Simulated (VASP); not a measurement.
# TeAs (I4/mmm) in VASP: further runs

Runs on TeAs. Level: PBEsol. Tasks: single point.

All numbers are computed with VASP 6.6.1; they aren't measurements. Logs are shortened: lines on timing, memory, paths and dates and some standing lists are left out, and cuts for length are marked.

### Step 1. The cell of the first run

It takes space group I4/mmm (No. 139, tetragonal). The conventional cell has a = 4.029 Å, b = 4.029 Å, c = 6.410 Å, α = 90.00°, β = 90.00°, γ = 90.00°. Within 3.8 Å of Te (site symmetry 4/mmm) lie 6 As at 2.85 to 3.21 Å. As (site symmetry 4/mmm) has 6 Te at 2.85 to 3.21 Å within 3.8 Å.

### Step 2. Single point, PBEsol (strain -0.040 along x and y, +0.080 along z)

INCAR

```
SYSTEM = TeAs
  PREC = Accurate
  ENCUT = 500
  EDIFF = 1E-6
  ISMEAR = 0
  SIGMA = 0.15
  LREAL = .FALSE.
  LASPH = .TRUE.
  NELM = 120
  ALGO = Normal
  ISIF = 2
  LWAVE = .FALSE.
  LCHARG = .FALSE.
  GGA = PS
  NBANDS = 12
  GGA_COMPAT = .FALSE.
```

KPOINTS

```
regular mesh
0
G
  14 14 14
  0 0 0
```

POSCAR

```
TeAs
1.0
    0.0000000000      2.8489603200      3.2050803600
    2.8489603200      0.0000000000      3.2050803600
    2.8489603200      2.8489603200      0.0000000000
Te As
1 1
Direct
    0.5000000000      0.5000000000      0.5000000000
    0.0000000000      0.0000000000      0.0000000000
```

Potentials or basis: VASP PAW PBE potentials, release 64 (Te, As).

Started as:

```console
cat potpaw_PBE.64/Te/POTCAR potpaw_PBE.64/As/POTCAR > POTCAR
mpirun -np 1 vasp_std > vasp.out
```

OUTCAR:

```text
SYSTEM = TeAs
   PREC = Accurate
   ENCUT = 500
   EDIFF = 1E-6
   ISMEAR = 0
   LREAL = .FALSE.
   LASPH = .TRUE.
   NELM = 120
   ISIF = 2
   GGA = PS

 ion  position               nearest neighbor table
   1  0.500  0.500  0.500-   2 2.85   2 2.85   2 2.85   2 2.85   2 3.21   2 3.21
   2  0.000  0.000  0.000-   1 2.85   1 2.85   1 2.85   1 2.85   1 3.21   1 3.21

  LATTYP: Found a body centered tetragonal cell.
 ALAT       =     4.0290383232
 C/A-ratio  =     1.5909902577

  Lattice vectors:

 A1 = (  -2.8489603200,   0.0000000000,   3.2050803600)
 A2 = (   2.8489603200,   0.0000000000,   3.2050803600)
 A3 = (   0.0000000000,   2.8489603200,  -3.2050803600)

Analysis of symmetry for initial positions (statically):
=====================================================================
 Subroutine PRICEL returns:
 Original cell was already a primitive cell.

 Routine SETGRP: Setting up the symmetry group for a
 body centered tetragonal supercell.

 Subroutine GETGRP returns: Found 16 space group operations
 (whereof 16 operations were pure point group operations)
 out of a pool of 16 trial point group operations.

The static configuration has the point symmetry D_4h.

Analysis of symmetry for dynamics (positions and initial velocities):
=====================================================================
 Subroutine PRICEL returns:
 Original cell was already a primitive cell.

 Routine SETGRP: Setting up the symmetry group for a
 body centered tetragonal supercell.

 Subroutine GETGRP returns: Found 16 space group operations
 (whereof 16 operations were pure point group operations)
 out of a pool of 16 trial point group operations.

The dynamic configuration has the point symmetry D_4h.

 Subroutine INISYM returns: Found 16 space group operations
 (whereof 16 operations are pure point group operations),
 and found     1 'primitive' translations

----------------------------------------------------------------------------------------

                                     Primitive cell

  volume of cell :      52.0285

  direct lattice vectors                    reciprocal lattice vectors
     0.000000000  2.848960320  3.205080360    -0.175502620  0.175502620  0.156002329
     2.848960320  0.000000000  3.205080360     0.175502620 -0.175502620  0.156002329
     2.848960320  2.848960320  0.000000000     0.175502620  0.175502620 -0.156002329

  length of vectors
     4.288253143  4.288253143  4.029038323     0.293153655  0.293153655  0.293153655

  position of ions in fractional coordinates (direct lattice)
     0.500000000  0.500000000  0.500000000
[... 89 lines left out ...]
   NELECT =      11.0000    total number of electrons
   NUPDOWN=      -1.0000    fix difference up-down
   EMIN   =  10.00;   EMAX   =-10.00  energy-range for DOS
   EFERMI =   0.00;   METHOD = LEGACY
   ISMEAR =     0;   SIGMA  =   0.15  broadening in eV -4-tet -1-fermi 0-gaus
   EFERMI_NEDOS =   21; number of points for ismear=-14 and -15
   IALGO  =     38    algorithm
   IMIX   =      4    mixing-type and parameters
     AMIX     =   0.40;   BMIX     =  1.00
     AMIX_MAG =   1.60;   BMIX_MAG =  1.00
  volume/ion in A,a.u.               =      26.01       175.55
  Fermi-wavevector in a.u.,A,eV,Ry     =   0.975271  1.842994 12.941220  0.951153
  Thomas-Fermi vector in A             =   2.105797
   LORBIT       =      0    0 simple, 1 ext, 2 COOP (PROOUT), +10 PAW based schemes
   GGA     = PS    functional components
   LHFCALC =     F    Hartree Fock is set to
   AEXX    =    0.0000 exact exchange contribution
   IVDW    =     0    specifies the selected vdW correction
   LEPSILON=     F    determine dielectric tensor
   LRPA    =     F    only Hartree local field effects (RPA)
 non-spin polarized calculation
 Gauss-broadening in eV      SIGMA  =   0.15
  energy-cutoff  :      500.00
  volume of cell :       52.03
 maximum number of plane-waves:      1344
   NGX = 15   NGY = 15   NGZ = 15

 number of electron      11.0000000 magnetization

 Free energy of the ion-electron system (eV)
  ---------------------------------------------------
  ext. energy  EPLUGINS =         0.00000000
  ---------------------------------------------------
  free energy    TOTEN  =        -8.34896892 eV

  energy without entropy =       -8.33606830  energy(sigma->0) =       -8.34251861

 E-fermi :   6.2400     XC(G=0):  -9.9216

 val. band max:        6.2193876605   @ k =  -0.2857   0.0000   0.0714
 cond. band min:       6.2499382330   @ k =  -0.2857   0.4286   0.2143
 fundamental gap:      0.0305505724
 Fermi energy:         6.2400144276

 k-point     1 :       0.0000    0.0000    0.0000
  band No.  band energies     occupation
      1      -8.0542      2.00000
      2      -0.5897      2.00000
      3       3.1434      2.00000
      4       3.1434      2.00000
      5       4.9805      2.00000
      6       6.6859      0.00003
      7       9.6983      0.00000
      8       9.6983      0.00000
      9      10.5275      0.00000
     10      11.6628      0.00000
     11      11.6817      0.00000
     12      11.6817      0.00000
[... 331 lines left out ...]
 k-point    24 :       0.2857    0.1429    0.0000
  band No.  band energies     occupation
      1      -7.4292      2.00000
      2      -2.0059      2.00000
      3       2.8301      2.00000
      4       3.0829      2.00000
      5       3.4420      2.00000
      6       6.6471      0.00012
      7       9.0086      0.00000
      8       9.2520      0.00000
      9      10.1597      0.00000
     10      13.2931      0.00000
     11      13.5917      0.00000
     12      15.7837      0.00000

 [... further k-points ...]

------------------------ aborting loop because EDIFF is reached ----------------------------------------

  FORCE on cell =-STRESS in cart. coord.  units (eV):
  Direction    XX          YY          ZZ          XY          YZ          ZX
  --------------------------------------------------------------------------------------
  -------------------------------------------------------------------------------------
  Total        0.7390615      0.7390615     -2.5252711      0.0000000      0.0000000      0.0000000
  in kB       22.7588051     22.7588051    -77.7636911      0.0000000      0.0000000      0.0000000
  external PRESSURE =     -10.7486936 kB  Pullay stress =       0.0000000 kB

 VOLUME and BASIS-vectors are now :
 -----------------------------------------------------------------------------
  energy-cutoff  :      500.00
  volume of cell :       52.03
      direct lattice vectors                 reciprocal lattice vectors
     0.000000000  2.848960320  3.205080360    -0.175502620  0.175502620  0.156002329
     2.848960320  0.000000000  3.205080360     0.175502620 -0.175502620  0.156002329
     2.848960320  2.848960320  0.000000000     0.175502620  0.175502620 -0.156002329

 POSITION                                       TOTAL-FORCE (eV/Angst)
 -----------------------------------------------------------------------------------
      2.84896      2.84896      3.20508        -0.000000     -0.000000      0.000000
      0.00000      0.00000      0.00000         0.000000      0.000000     -0.000000
 -----------------------------------------------------------------------------------
    total drift:                                0.000000     -0.000000     -0.000000

  FREE ENERGIE OF THE ION-ELECTRON SYSTEM (eV)
  ---------------------------------------------------
  free  energy   TOTEN  =        -8.3489689215 eV

  energy  without entropy=       -8.3360683005  energy(sigma->0) =       -8.34251861
```

OSZICAR:

```text
N       E                     dE             d eps       ncg     rms          rms(c)
DAV:   1     0.285166221441E+02    0.28517E+02   -0.41692E+03  5856   0.703E+02
DAV:   2    -0.669218081726E+01   -0.35209E+02   -0.33498E+02  8232   0.111E+02
DAV:   3    -0.835166574208E+01   -0.16595E+01   -0.16461E+01  7364   0.236E+01
DAV:   4    -0.836791117560E+01   -0.16245E-01   -0.16242E-01  6768   0.287E+00
DAV:   5    -0.836816384896E+01   -0.25267E-03   -0.25267E-03  7320   0.376E-01    0.811E+00
DAV:   6    -0.834950284263E+01    0.18661E-01   -0.74060E-02  6576   0.981E-01    0.486E+00
DAV:   7    -0.834929033047E+01    0.21251E-03   -0.16620E-02  7056   0.616E-01    0.975E-01
DAV:   8    -0.834896537211E+01    0.32496E-03   -0.29725E-03  6528   0.247E-01    0.186E-01
DAV:   9    -0.834896970477E+01   -0.43327E-05   -0.22243E-04  7204   0.961E-02    0.485E-02
DAV:  10    -0.834896892154E+01    0.78323E-06   -0.58387E-06  6864   0.157E-02
   1 F= -.83489689E+01 E0= -.83425186E+01  d E =-.129006E-01
```

stdout:

```text
POSCAR found type information on POSCAR TeAs
 POSCAR found :  2 types and       2 ions
 scaLAPACK will be used
 -----------------------------------------------------------------------------
|                                                                             |
|                                                                             |
|     You enforced a specific xc type in the INCAR file but a different       |
|     I HOPE YOU KNOW WHAT YOU ARE DOING!                                     |
|                                                                             |
 -----------------------------------------------------------------------------

 LDA part: xc-table for (Slater+PW92), standard interpolation
 POSCAR, INCAR and KPOINTS ok, starting setup
 FFT: planning ... GRIDC
 FFT: planning ... GRID_SOFT
 FFT: planning ... GRID
 WAVECAR not read
 entering main loop
```

It took 2.1 min on 1 thread of AMD EPYC (Zen 3), shared host; peak memory 0.27 GiB.

Results:

```yaml
Free_energy: -8.3490 eV
Pressure: -1.1 GPa
Band_gap_on_the_k_mesh: zero (an odd number of electrons rules out a gap without spin polarisation)
```

Caveat: the cell differs from its parent crystal (strain -0.040 along x and y, +0.080 along z); the stress differs along the axes, from -8 to 2 GPa; the PAW data sets were made with another functional, which shifts forces and pressure a little; spin-orbit coupling is left out, which moves the levels of the heavy elements; an odd number of electrons without spin polarisation forces a metal; a magnetic or distorted state may lie lower.

### Step 3. Single point, PBEsol (strain -0.040 along x and y, +0.040 along z)

INCAR

```
ALGO = Normal
EDIFF = 1E-6
ENCUT = 500
GGA = PS
GGA_COMPAT = F
ISIF = 2
ISMEAR = 0
LASPH = T
LCHARG = F
LREAL = F
LWAVE = F
NBANDS = 12
NELM = 120
PREC = Accurate
SIGMA = 0.15
```

KPOINTS

```
k-points
0
Gamma
  14 14 14
```

POSCAR

```
TeAs
1.0
    0.0000000000      2.8489603200      3.0863736800
    2.8489603200      0.0000000000      3.0863736800
    2.8489603200      2.8489603200      0.0000000000
Te As
1 1
Direct
    0.5000000000      0.5000000000      0.5000000000
    0.0000000000      0.0000000000      0.0000000000
```

Potentials or basis: VASP PAW PBE potentials, release 64 (Te, As).

Started as:

```console
cat potpaw_PBE.64/Te/POTCAR potpaw_PBE.64/As/POTCAR > POTCAR
mpirun -np 1 vasp_std > vasp.out
```

Wall time 62 s (1 thread of Intel Xeon 8481C, shared host); peak memory 0.3 GiB.

The run converged. Its results:

- Free energy: -8.4287 eV
- Pressure: 0.7 GPa
- Band gap on the k mesh: zero (an odd number of electrons rules out a gap without spin polarisation)

Stress tensor (GPa, compression positive):
```
 3.63  0.00  0.00
 0.00  3.63  0.00
 0.00  0.00 -5.15
```

Levels at points of the mesh, in eV from the Fermi level:
| k point | band 3 | band 4 | band 5 | band 6 | band 7 | band 8 |
| --- | --- | --- | --- | --- | --- | --- |
| (0.00, 0.00, 0.00) | -3.06 | -3.06 | -1.75 | 1.02 | 3.21 | 3.21 |
| (0.50, 0.00, 0.00) | -1.98 | -1.62 | -1.43 | -1.21 | -1.05 | -0.37 |
| (0.50, 0.50, 0.00) | -6.57 | -4.50 | -4.50 | 2.05 | 4.58 | 4.58 |
| (0.50, 0.00, 0.50) | -6.87 | -5.26 | -4.06 | 1.93 | 3.18 | 5.36 |

Caveat: the cell differs from its parent crystal (strain -0.040 along x and y, +0.040 along z); the stress differs along the axes, from -5 to 4 GPa; the PAW data sets were made with another functional, which shifts forces and pressure a little; spin-orbit coupling is left out, which moves the levels of the heavy elements; an odd number of electrons without spin polarisation forces a metal; a magnetic or distorted state may lie lower.

### Step 4. Single point, PBEsol (strain -0.080 along x and y, +0.080 along z)

INCAR is that of step 3.

KPOINTS is that of step 3.

POSCAR

```
TeAs
1.0
    0.0000000000      2.7302536400      3.2050803600
    2.7302536400      0.0000000000      3.2050803600
    2.7302536400      2.7302536400      0.0000000000
Te As
1 1
Direct
    0.5000000000      0.5000000000      0.5000000000
    0.0000000000      0.0000000000      0.0000000000
```

Started as:

```console
cat potpaw_PBE.64/Te/POTCAR potpaw_PBE.64/As/POTCAR > POTCAR
mpirun -np 1 vasp_std > vasp.out
```

It took 82 s on 1 thread of Intel Xeon (Emerald Rapids), shared host; peak memory 0.29 GiB.

It converged, with:

```yaml
Free_energy: -8.1633 eV
Pressure: 7.0 GPa
Band_gap_on_the_k_mesh: zero (an odd number of electrons rules out a gap without spin polarisation)
```

Stress tensor (GPa, compression positive):
```
12.43  0.00  0.00
 0.00 12.43  0.00
 0.00  0.00 -3.93
```

Levels at points of the mesh, in eV from the Fermi level:
```csv
k point,band 2,band 3,band 4,band 5,band 6,band 7,band 8,band 9
"(0.00, 0.00, 0.00)",-6.26,-3.57,-3.57,-0.95,-0.20,3.82,4.18,4.18
"(0.50, 0.00, 0.00)",-11.91,-2.32,-1.74,-1.56,-1.23,-0.63,0.01,8.64
"(0.50, 0.50, 0.00)",-7.90,-6.78,-4.65,-4.65,1.97,5.02,5.24,5.24
"(0.50, 0.00, 0.50)",-10.14,-7.41,-6.17,-3.74,1.80,2.42,6.85,7.73
```

Caveat: the cell differs from its parent crystal (strain -0.080 along x and y, +0.080 along z); the stress differs along the axes, from -4 to 12 GPa; the PAW data sets were made with another functional, which shifts forces and pressure a little; spin-orbit coupling is left out, which moves the levels of the heavy elements; an odd number of electrons without spin polarisation forces a metal; a magnetic or distorted state may lie lower.

### Step 5. Single point, PBEsol (strain +0.000 along x and y, -0.040 along z)

INCAR

```
ALGO = Normal
EDIFF = 1E-6
ENCUT = 500
GGA = PS
GGA_COMPAT = False
ISIF = 2
ISMEAR = 0
LASPH = True
LCHARG = True
LELF = True
LREAL = False
LVHAR = True
LWAVE = False
NBANDS = 12
NELM = 120
PREC = Accurate
SIGMA = 0.15
```

KPOINTS is that of step 4.

POSCAR

```
TeAs
1.0
    0.0000000000      2.9676670000      2.8489603200
    2.9676670000      0.0000000000      2.8489603200
    2.9676670000      2.9676670000      0.0000000000
Te As
1 1
Direct
    0.5000000000      0.5000000000      0.5000000000
    0.0000000000      0.0000000000      0.0000000000
```

Started as:

```console
cat potpaw_PBE.64/Te/POTCAR potpaw_PBE.64/As/POTCAR > POTCAR
mpirun -np 1 vasp_std > vasp.out
```

Run time: 84 s. Hardware: 1 thread of Intel Xeon (Emerald Rapids), shared host; peak memory 0.29 GiB.

The run converged. Its results:

```
Free energy            : -8.4849 eV
Pressure               : 0.0 GPa
Band gap on the k mesh : zero (an odd number of electrons rules out a gap without spin polarisation)
```

Stress tensor (GPa, compression positive):
```
-1.77  0.00  0.00
 0.00 -1.77  0.00
 0.00  0.00  3.47
```

Levels at points of the mesh, in eV from the Fermi level:
```tsv
k point	band 2	band 3	band 4	band 5	band 6	band 7	band 8	band 9
(0.00, 0.00, 0.00)	-6.78	-3.09	-2.40	-2.40	2.06	2.06	3.26	4.74
(0.50, 0.00, 0.00)	-11.48	-1.80	-1.75	-1.32	-1.27	-1.16	-0.46	8.46
(0.50, 0.50, 0.00)	-9.87	-6.84	-4.66	-4.66	1.90	4.21	4.21	6.59
(0.50, 0.00, 0.50)	-9.29	-6.70	-4.88	-4.25	1.99	3.79	4.98	5.84
```

Caveat: the cell differs from its parent crystal (strain +0.000 along x and y, -0.040 along z); the stress differs along the axes, from -2 to 3 GPa; the PAW data sets were made with another functional, which shifts forces and pressure a little; spin-orbit coupling is left out, which moves the levels of the heavy elements; an odd number of electrons without spin polarisation forces a metal; a magnetic or distorted state may lie lower.

### Step 6. The runs side by side

```tsv
cell	gap on the mesh (eV)	pressure (GPa)
a = 4.288, b = 4.288, c = 4.029 Å, angles 62.0, 62.0, 56.0°, 2 atoms	none	-1.1
a = 4.200, b = 4.200, c = 4.029 Å, angles 61.3, 61.3, 57.3°, 2 atoms	none	0.7
a = 4.210, b = 4.210, c = 3.861 Å, angles 62.7, 62.7, 54.6°, 2 atoms	none	7.0
a = 4.114, b = 4.114, c = 4.197 Å, angles 59.3, 59.3, 61.3°, 2 atoms	none	0.0
```

Alike in all rows: task single point; level PBEsol; potentials or basis VASP PAW PBE potentials, release 64 (Te, As); no spin polarisation; k mesh 14 × 14 × 14; cutoff (eV) 500; smearing gaussian 0.15 eV.

Caveats: the PAW data sets were made with another functional, which shifts forces and pressure a little; spin-orbit coupling is left out, which moves the levels of the heavy elements; an odd number of electrons without spin polarisation forces a metal; a magnetic or distorted state may lie lower; the stress differs along the axes, from -8 to 2 GPa (at least some runs); the stress differs along the axes, from -5 to 4 GPa (at least some runs); the stress differs along the axes, from -4 to 12 GPa (at least some runs).

Total energies depend on the potentials used, so only differences within one code and one set of settings carry meaning.

The gap in the log of VASP goes by the Fermi energy; the results here count the filled bands.